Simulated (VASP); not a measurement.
# PbBrF (P4/nmm) in VASP: single point with PBEsol

Aim: the single point of PbBrF with PBEsol.

All numbers are computed with VASP 6.6.1; they aren't measurements. Logs are shortened: lines on timing, memory, paths and dates and some standing lists are left out, and cuts for length are marked.

### Step 1. The cell of the first run

It takes space group P4/nmm (No. 129, tetragonal). The conventional cell has a = 4.180 Å, b = 4.180 Å, c = 7.590 Å, α = 90.00°, β = 90.00°, γ = 90.00°. Pb (site symmetry 4mm) has 4 F at 2.56 Å and 5 Br at 3.18 to 3.45 Å within 3.5 Å. Br (site symmetry 4mm) has 6 Pb at 3.18 to 4.14 Å and 4 F at 3.38 Å and 8 Br at 3.73 to 4.18 Å within 4.2 Å. Within 3.4 Å of F (site symmetry -4m2) lie 4 Pb at 2.56 Å and 4 F at 2.96 Å and 4 Br at 3.38 Å.

### Step 2. Single point, PBEsol

Input file INCAR:

```
PREC = Accurate ; ENCUT = 600
EDIFF = 1E-6 ; ISMEAR = 0
SIGMA = 0.1 ; LREAL = False
LASPH = True ; NELM = 120
ALGO = Normal ; ISIF = 2
LWAVE = False ; LCHARG = False
GGA = PS ; NBANDS = 99
ISYM = 0 ; GGA_COMPAT = False
```

Input file KPOINTS:

```
Automatic mesh
0
Gamma
  2 2 2
  0.5 0.5 0.5
```

Input file POSCAR:

```
PbBrF
1.0
   -4.1800000000      4.1800000000      0.0000000000
    0.0000000000      0.0000000000     -7.5900000000
   -4.1800000000     -8.3600000000      0.0000000000
Pb Br F
6 6 6
Direct
    0.5000000000      0.8050000000      0.5000000000
    0.8333333333      0.8050000000      0.1666666667
    0.1666666667      0.8050000000      0.8333333333
    0.0000000000      0.1950000000      0.5000000000
    0.3333333333      0.1950000000      0.1666666667
    0.6666666667      0.1950000000      0.8333333333
    0.5000000000      0.3500000000      0.5000000000
    0.8333333333      0.3500000000      0.1666666667
    0.1666666667      0.3500000000      0.8333333333
    0.0000000000      0.6500000000      0.5000000000
    0.3333333333      0.6500000000      0.1666666667
    0.6666666667      0.6500000000      0.8333333333
    0.1666666667      0.0000000000      0.3333333333
    0.5000000000      0.0000000000      0.0000000000
    0.8333333333      0.0000000000      0.6666666667
    0.3333333333      0.0000000000      0.6666666667
    0.6666666667      0.0000000000      0.3333333333
    0.0000000000      0.0000000000      0.0000000000
```

Potentials or basis: VASP PAW PBE potentials, release 64 (Pb_d, Br, F).

Launch:

```sh
> cat potpaw_PBE.64/Pb_d/POTCAR potpaw_PBE.64/Br/POTCAR potpaw_PBE.64/F/POTCAR > POTCAR
> mpirun -np 1 vasp_std > vasp.out
```

OUTCAR:

```text
PREC = Accurate
   ENCUT = 600
   EDIFF = 1E-6
   ISMEAR = 0
   LREAL = False
   LASPH = True
   NELM = 120
   ISIF = 2
   GGA = PS
   ISYM = 0

 ion  position               nearest neighbor table
   1  0.500  0.805  0.500-  13 2.56  15 2.56  16 2.56  17 2.56  11 3.18  12 3.18  10 3.18  10 3.18
                             7 3.45
   2  0.833  0.805  0.167-  17 2.56  14 2.56  13 2.56  18 2.56  10 3.18  11 3.18  11 3.18  12 3.18
                             8 3.45
   3  0.167  0.805  0.833-  16 2.56  15 2.56  14 2.56  18 2.56  10 3.18  12 3.18  12 3.18  11 3.18
                             9 3.45
   4  0.000  0.195  0.500-  16 2.56  17 2.56  13 2.56  15 2.56   8 3.18   9 3.18   7 3.18   7 3.18
                            10 3.45
   5  0.333  0.195  0.167-  13 2.56  17 2.56  18 2.56  14 2.56   7 3.18   8 3.18   8 3.18   9 3.18
                            11 3.45
   6  0.667  0.195  0.833-  15 2.56  16 2.56  18 2.56  14 2.56   7 3.18   9 3.18   9 3.18   8 3.18
                            12 3.45
   7  0.500  0.350  0.500-   5 3.18   6 3.18   4 3.18   4 3.18   1 3.45
   8  0.833  0.350  0.167-   4 3.18   5 3.18   5 3.18   6 3.18   2 3.45
   9  0.167  0.350  0.833-   4 3.18   6 3.18   6 3.18   5 3.18   3 3.45
  10  0.000  0.650  0.500-   2 3.18   3 3.18   1 3.18   1 3.18   4 3.45
  11  0.333  0.650  0.167-   1 3.18   2 3.18   2 3.18   3 3.18   5 3.45
  12  0.667  0.650  0.833-   1 3.18   3 3.18   3 3.18   2 3.18   6 3.45
  13  0.167  0.000  0.333-   5 2.56   2 2.56   1 2.56   4 2.56
  14  0.500  0.000  0.000-   2 2.56   3 2.56   5 2.56   6 2.56
  15  0.833  0.000  0.667-   6 2.56   3 2.56   1 2.56   4 2.56
  16  0.333  0.000  0.667-   3 2.56   4 2.56   6 2.56   1 2.56
  17  0.667  0.000  0.333-   2 2.56   4 2.56   5 2.56   1 2.56
  18  0.000  0.000  0.000-   5 2.56   6 2.56   2 2.56   3 2.56

IMPORTANT INFORMATION: All symmetrisations will be switched off!
NOSYMM: (Re-)initialisation of all symmetry stuff for point group C_1.

----------------------------------------------------------------------------------------

                                     Primitive cell

  volume of cell :     397.8465

  direct lattice vectors                    reciprocal lattice vectors
    -4.180000000  4.180000000  0.000000000    -0.159489633  0.079744817  0.000000000
     0.000000000  0.000000000 -7.590000000     0.000000000  0.000000000 -0.131752306
    -4.180000000 -8.360000000  0.000000000    -0.079744817 -0.079744817  0.000000000

  length of vectors
     5.911412691  7.590000000  9.346764146     0.178314831  0.131752306  0.112776201

  position of ions in fractional coordinates (direct lattice)
     0.500000000  0.805000000  0.500000000
     0.833333333  0.805000000  0.166666667
     0.166666667  0.805000000  0.833333333
     0.000000000  0.195000000  0.500000000
     0.333333333  0.195000000  0.166666667
     0.666666667  0.195000000  0.833333333
[... 10 lines left out ...]
     0.666666667  0.000000000  0.333333333
     0.000000000  0.000000000  0.000000000

  ion indices of the primitive-cell ions
   primitive index   ion index
                 1           1
                 2           2
                 3           3
                 4           4
                 5           5
                 6           6
[... 10 lines left out ...]
                17          17
                18          18

----------------------------------------------------------------------------------------

 KPOINTS: Automatic mesh

Automatic generation of k-mesh.
 Grid dimensions read from file:
 generate k-points for:    2    2    2

 Generating k-lattice:

  Cartesian coordinates                     Fractional coordinates (reciprocal lattice)
    -0.079744817  0.039872408  0.000000000     0.500000000  0.000000000  0.000000000
     0.000000000  0.000000000 -0.065876153     0.000000000  0.500000000  0.000000000
    -0.039872408 -0.039872408  0.000000000     0.000000000  0.000000000  0.500000000

  Length of vectors
     0.089157415  0.065876153  0.056388101

  Shift w.r.t. Gamma in fractional coordinates (k-lattice)
     0.500000000  0.500000000  0.500000000

 Subroutine IBZKPT returns following result:
 ===========================================

 Found      8 irreducible k-points:

 Following reciprocal coordinates:
            Coordinates               Weight
  0.250000  0.250000  0.250000      2.000000
 -0.250000  0.250000 -0.250000      2.000000
  0.250000 -0.250000  0.500000      2.000000
 -0.250000 -0.250000  0.500000      2.000000
 -0.250000  0.250000  0.250000      2.000000
  0.250000  0.250000 -0.250000      2.000000
 -0.250000 -0.250000  0.000000      2.000000
  0.250000 -0.250000  0.000000      2.000000
   k-points           NKPTS =      8   k-points in BZ     NKDIM =      8   number of bands    NBANDS=     99
   number of dos      NEDOS =    301   number of ions     NIONS =     18
   total plane-waves  NPLWV = 245760
   dimension x,y,z NGX =    48 NGY =   64 NGZ =   80
   dimension x,y,z NGXF=    96 NGYF=  128 NGZF=  160
   ions per type =               6   6   6
   NGX,Y,Z   is equivalent  to a cutoff of  13.50, 14.02, 14.23 a.u.
   NGXF,Y,Z  is equivalent  to a cutoff of  27.00, 28.04, 28.46 a.u.
 SYSTEM =  unknown system
   PREC   = accura    normal or accurate (medium, high low for compatibility)
   ISTART =      0    job   : 0-new  1-cont  2-samecut
   ICHARG =      2    charge: 1-file 2-atom 10-const
   ISPIN  =      1    spin polarized calculation?
   LNONCOLLINEAR =      F non collinear calculations
   LSORBIT =      F    spin-orbit coupling
   LASPH  =      T    aspherical Exc in radial PAW
   ENCUT  =  600.0 eV  44.10 Ry    6.64 a.u.  11.81 15.16 18.67*2*pi/ulx,y,z
   NELM   =    120;   NELMIN=  2; NELMDL= -5     # of ELM steps
   EDIFF  = 0.1E-05   stopping-criterion for ELM
   LREAL  =      F    real-space projection
   EDIFFG = 0.1E-04   stopping-criterion for IOM
   NSW    =      0    number of steps for IOM
   IBRION =     -1    ionic relax: 0-MD 1-quasi-New 2-CG
   NFREE  =      0    steps in history (QN), initial steepest desc. (CG)
   ISIF   =      2    stress and relaxation
   ISYM   =      0    0-nonsym 1-usesym 2-fastsym
   POTIM  = 0.5000    time-step for ionic-motion
   TEBEG  =    0.0;   TEEND  =   0.0 temperature during run
   PSTRESS=    0.0 pullay stress
   NELECT =     168.0000    total number of electrons
   NUPDOWN=      -1.0000    fix difference up-down
   EMIN   =  10.00;   EMAX   =-10.00  energy-range for DOS
   EFERMI =   0.00;   METHOD = LEGACY
   ISMEAR =     0;   SIGMA  =   0.10  broadening in eV -4-tet -1-fermi 0-gaus
   EFERMI_NEDOS =   21; number of points for ismear=-14 and -15
   IALGO  =     38    algorithm
   IMIX   =      4    mixing-type and parameters
     AMIX     =   0.40;   BMIX     =  1.00
     AMIX_MAG =   1.60;   BMIX_MAG =  1.00
  volume/ion in A,a.u.               =      22.10       149.16
  Fermi-wavevector in a.u.,A,eV,Ry     =   1.228210  2.320981 20.524395  1.508500
  Thomas-Fermi vector in A             =   2.363144
   LORBIT       =      0    0 simple, 1 ext, 2 COOP (PROOUT), +10 PAW based schemes
   GGA     = PS    functional components
   LHFCALC =     F    Hartree Fock is set to
   AEXX    =    0.0000 exact exchange contribution
   IVDW    =     0    specifies the selected vdW correction
   LEPSILON=     F    determine dielectric tensor
   LRPA    =     F    only Hartree local field effects (RPA)
 non-spin polarized calculation
 Gauss-broadening in eV      SIGMA  =   0.10
  energy-cutoff  :      600.00
  volume of cell :      397.85
 maximum number of plane-waves:     13282
   NGX = 23   NGY = 31   NGZ = 37

 number of electron     168.0000032 magnetization

 Free energy of the ion-electron system (eV)
  ---------------------------------------------------
  ext. energy  EPLUGINS =         0.00000000
  ---------------------------------------------------
  free energy    TOTEN  =       -76.67149348 eV

  energy without entropy =      -76.67149348  energy(sigma->0) =      -76.67149348

 E-fermi :   3.0382     XC(G=0):  -9.8359

 val. band max:        2.5865298762   @ k =   0.2500   0.2500   0.2500
 cond. band min:       6.3030714744   @ k =  -0.2500  -0.2500   0.0000
 fundamental gap:      3.7165415983
 Fermi energy:         3.0381882434

 k-point     1 :       0.2500    0.2500    0.2500
  band No.  band energies     occupation
      1     -18.9988      2.00000
      2     -18.9535      2.00000
      3     -18.8771      2.00000
      4     -18.8273      2.00000
      5     -18.7673      2.00000
      6     -18.7261      2.00000
[... 88 lines left out ...]
     95       8.0549      0.00000
     96       8.2879      0.00000

 k-point     2 :      -0.2500    0.2500   -0.2500
  band No.  band energies     occupation
      1     -18.9988      2.00000
      2     -18.9535      2.00000
      3     -18.8771      2.00000
      4     -18.8273      2.00000
      5     -18.7673      2.00000
      6     -18.7261      2.00000
[... 583 lines left out ...]
     95       8.0428      0.00000
     96       8.5631      0.00000

 k-point     8 :       0.2500   -0.2500    0.0000
  band No.  band energies     occupation
      1     -19.0246      2.00000
      2     -18.9007      2.00000
      3     -18.8543      2.00000
      4     -18.8543      2.00000
      5     -18.8142      2.00000
      6     -18.7021      2.00000
[... 88 lines left out ...]
     95       8.0428      0.00000
     96       8.5638      0.00000
 [bands above 96 left out]

------------------------ aborting loop because EDIFF is reached ----------------------------------------

  FORCE on cell =-STRESS in cart. coord.  units (eV):
  Direction    XX          YY          ZZ          XY          YZ          ZX
  --------------------------------------------------------------------------------------
  -------------------------------------------------------------------------------------
  Total       -3.7661558     -3.7657651     -3.2135881      0.5790430     -0.0000218     -0.0000253
  in kB      -15.1667757    -15.1652024    -12.9415174      2.3318777     -0.0000878     -0.0001018
  external PRESSURE =     -14.4244985 kB  Pullay stress =       0.0000000 kB

 VOLUME and BASIS-vectors are now :
 -----------------------------------------------------------------------------
  energy-cutoff  :      600.00
  volume of cell :      397.85
      direct lattice vectors                 reciprocal lattice vectors
    -4.180000000  4.180000000  0.000000000    -0.159489633  0.079744817  0.000000000
     0.000000000  0.000000000 -7.590000000     0.000000000  0.000000000 -0.131752306
    -4.180000000 -8.360000000  0.000000000    -0.079744817 -0.079744817  0.000000000

 POSITION                                       TOTAL-FORCE (eV/Angst)
 -----------------------------------------------------------------------------------
     -4.18000     -2.09000     -6.10995         0.000007     -0.000036     -0.092827
     -4.18000      2.09000     -6.10995         0.000024      0.000173     -0.092852
     -4.18000     -6.27000     -6.10995        -0.000040     -0.000193     -0.092837
     -2.09000     -4.18000     -1.48005        -0.000018      0.000006      0.092839
     -2.09000     -0.00000     -1.48005         0.000071      0.000196      0.092842
     -6.27000     -4.18000     -1.48005        -0.000079     -0.000171      0.092838
[... 10 lines left out ...]
     -4.18000      0.00000      0.00000        -0.000182     -0.000344     -0.000006
      0.00000      0.00000      0.00000         0.000005      0.000006     -0.000004
 -----------------------------------------------------------------------------------
    total drift:                               -0.000040     -0.000052      0.000026

  FREE ENERGIE OF THE ION-ELECTRON SYSTEM (eV)
  ---------------------------------------------------
  free  energy   TOTEN  =       -76.6714934765 eV

  energy  without entropy=      -76.6714934765  energy(sigma->0) =      -76.67149348
```

Run time: 7.8 min. Hardware: 1 thread of Intel Xeon Platinum 8488C (Sapphire Rapids), shared host; peak memory 0.7 GiB.

Results:

```yaml
Free_energy: -76.6715 eV
Pressure: -1.4 GPa
Largest_force: 0.093 eV/Å
Band_gap_on_the_k_mesh: 3.72 eV
```

Forces on the atoms (eV/Å):
```
Pb   0.000  0.000 -0.093
Pb   0.000  0.000 -0.093
Pb   0.000  0.000 -0.093
Pb   0.000  0.000  0.093
Pb   0.000  0.000  0.093
Pb   0.000  0.000  0.093
Br   0.000  0.000  0.059
Br   0.000  0.000  0.059
Br   0.000  0.000  0.059
Br   0.000  0.000 -0.059
Br   0.000  0.000 -0.059
Br   0.000  0.000 -0.059
F    0.000  0.000  0.000
F    0.000  0.000  0.000
F    0.000  0.000  0.000
F    0.000  0.000  0.000
F    0.000  0.000  0.000
F    0.000  0.000  0.000
```

Levels at points of the mesh, in eV from the valence-band top:
| k point | band 82 | band 83 | band 84 | band 85 | band 86 | band 87 |
| --- | --- | --- | --- | --- | --- | --- |
| (0.25, 0.25, 0.25) | -0.24 | -0.04 | 0.00 | 4.00 | 4.04 | 4.07 |

Caveat: the k points lie up to 0.56 Å⁻¹ apart; the PAW data sets were made with another functional, which shifts forces and pressure a little; spin-orbit coupling is left out, which moves the levels of the heavy elements; a shifted mesh leaves out Γ, where band edges can lie. A k mesh can miss the band edges.
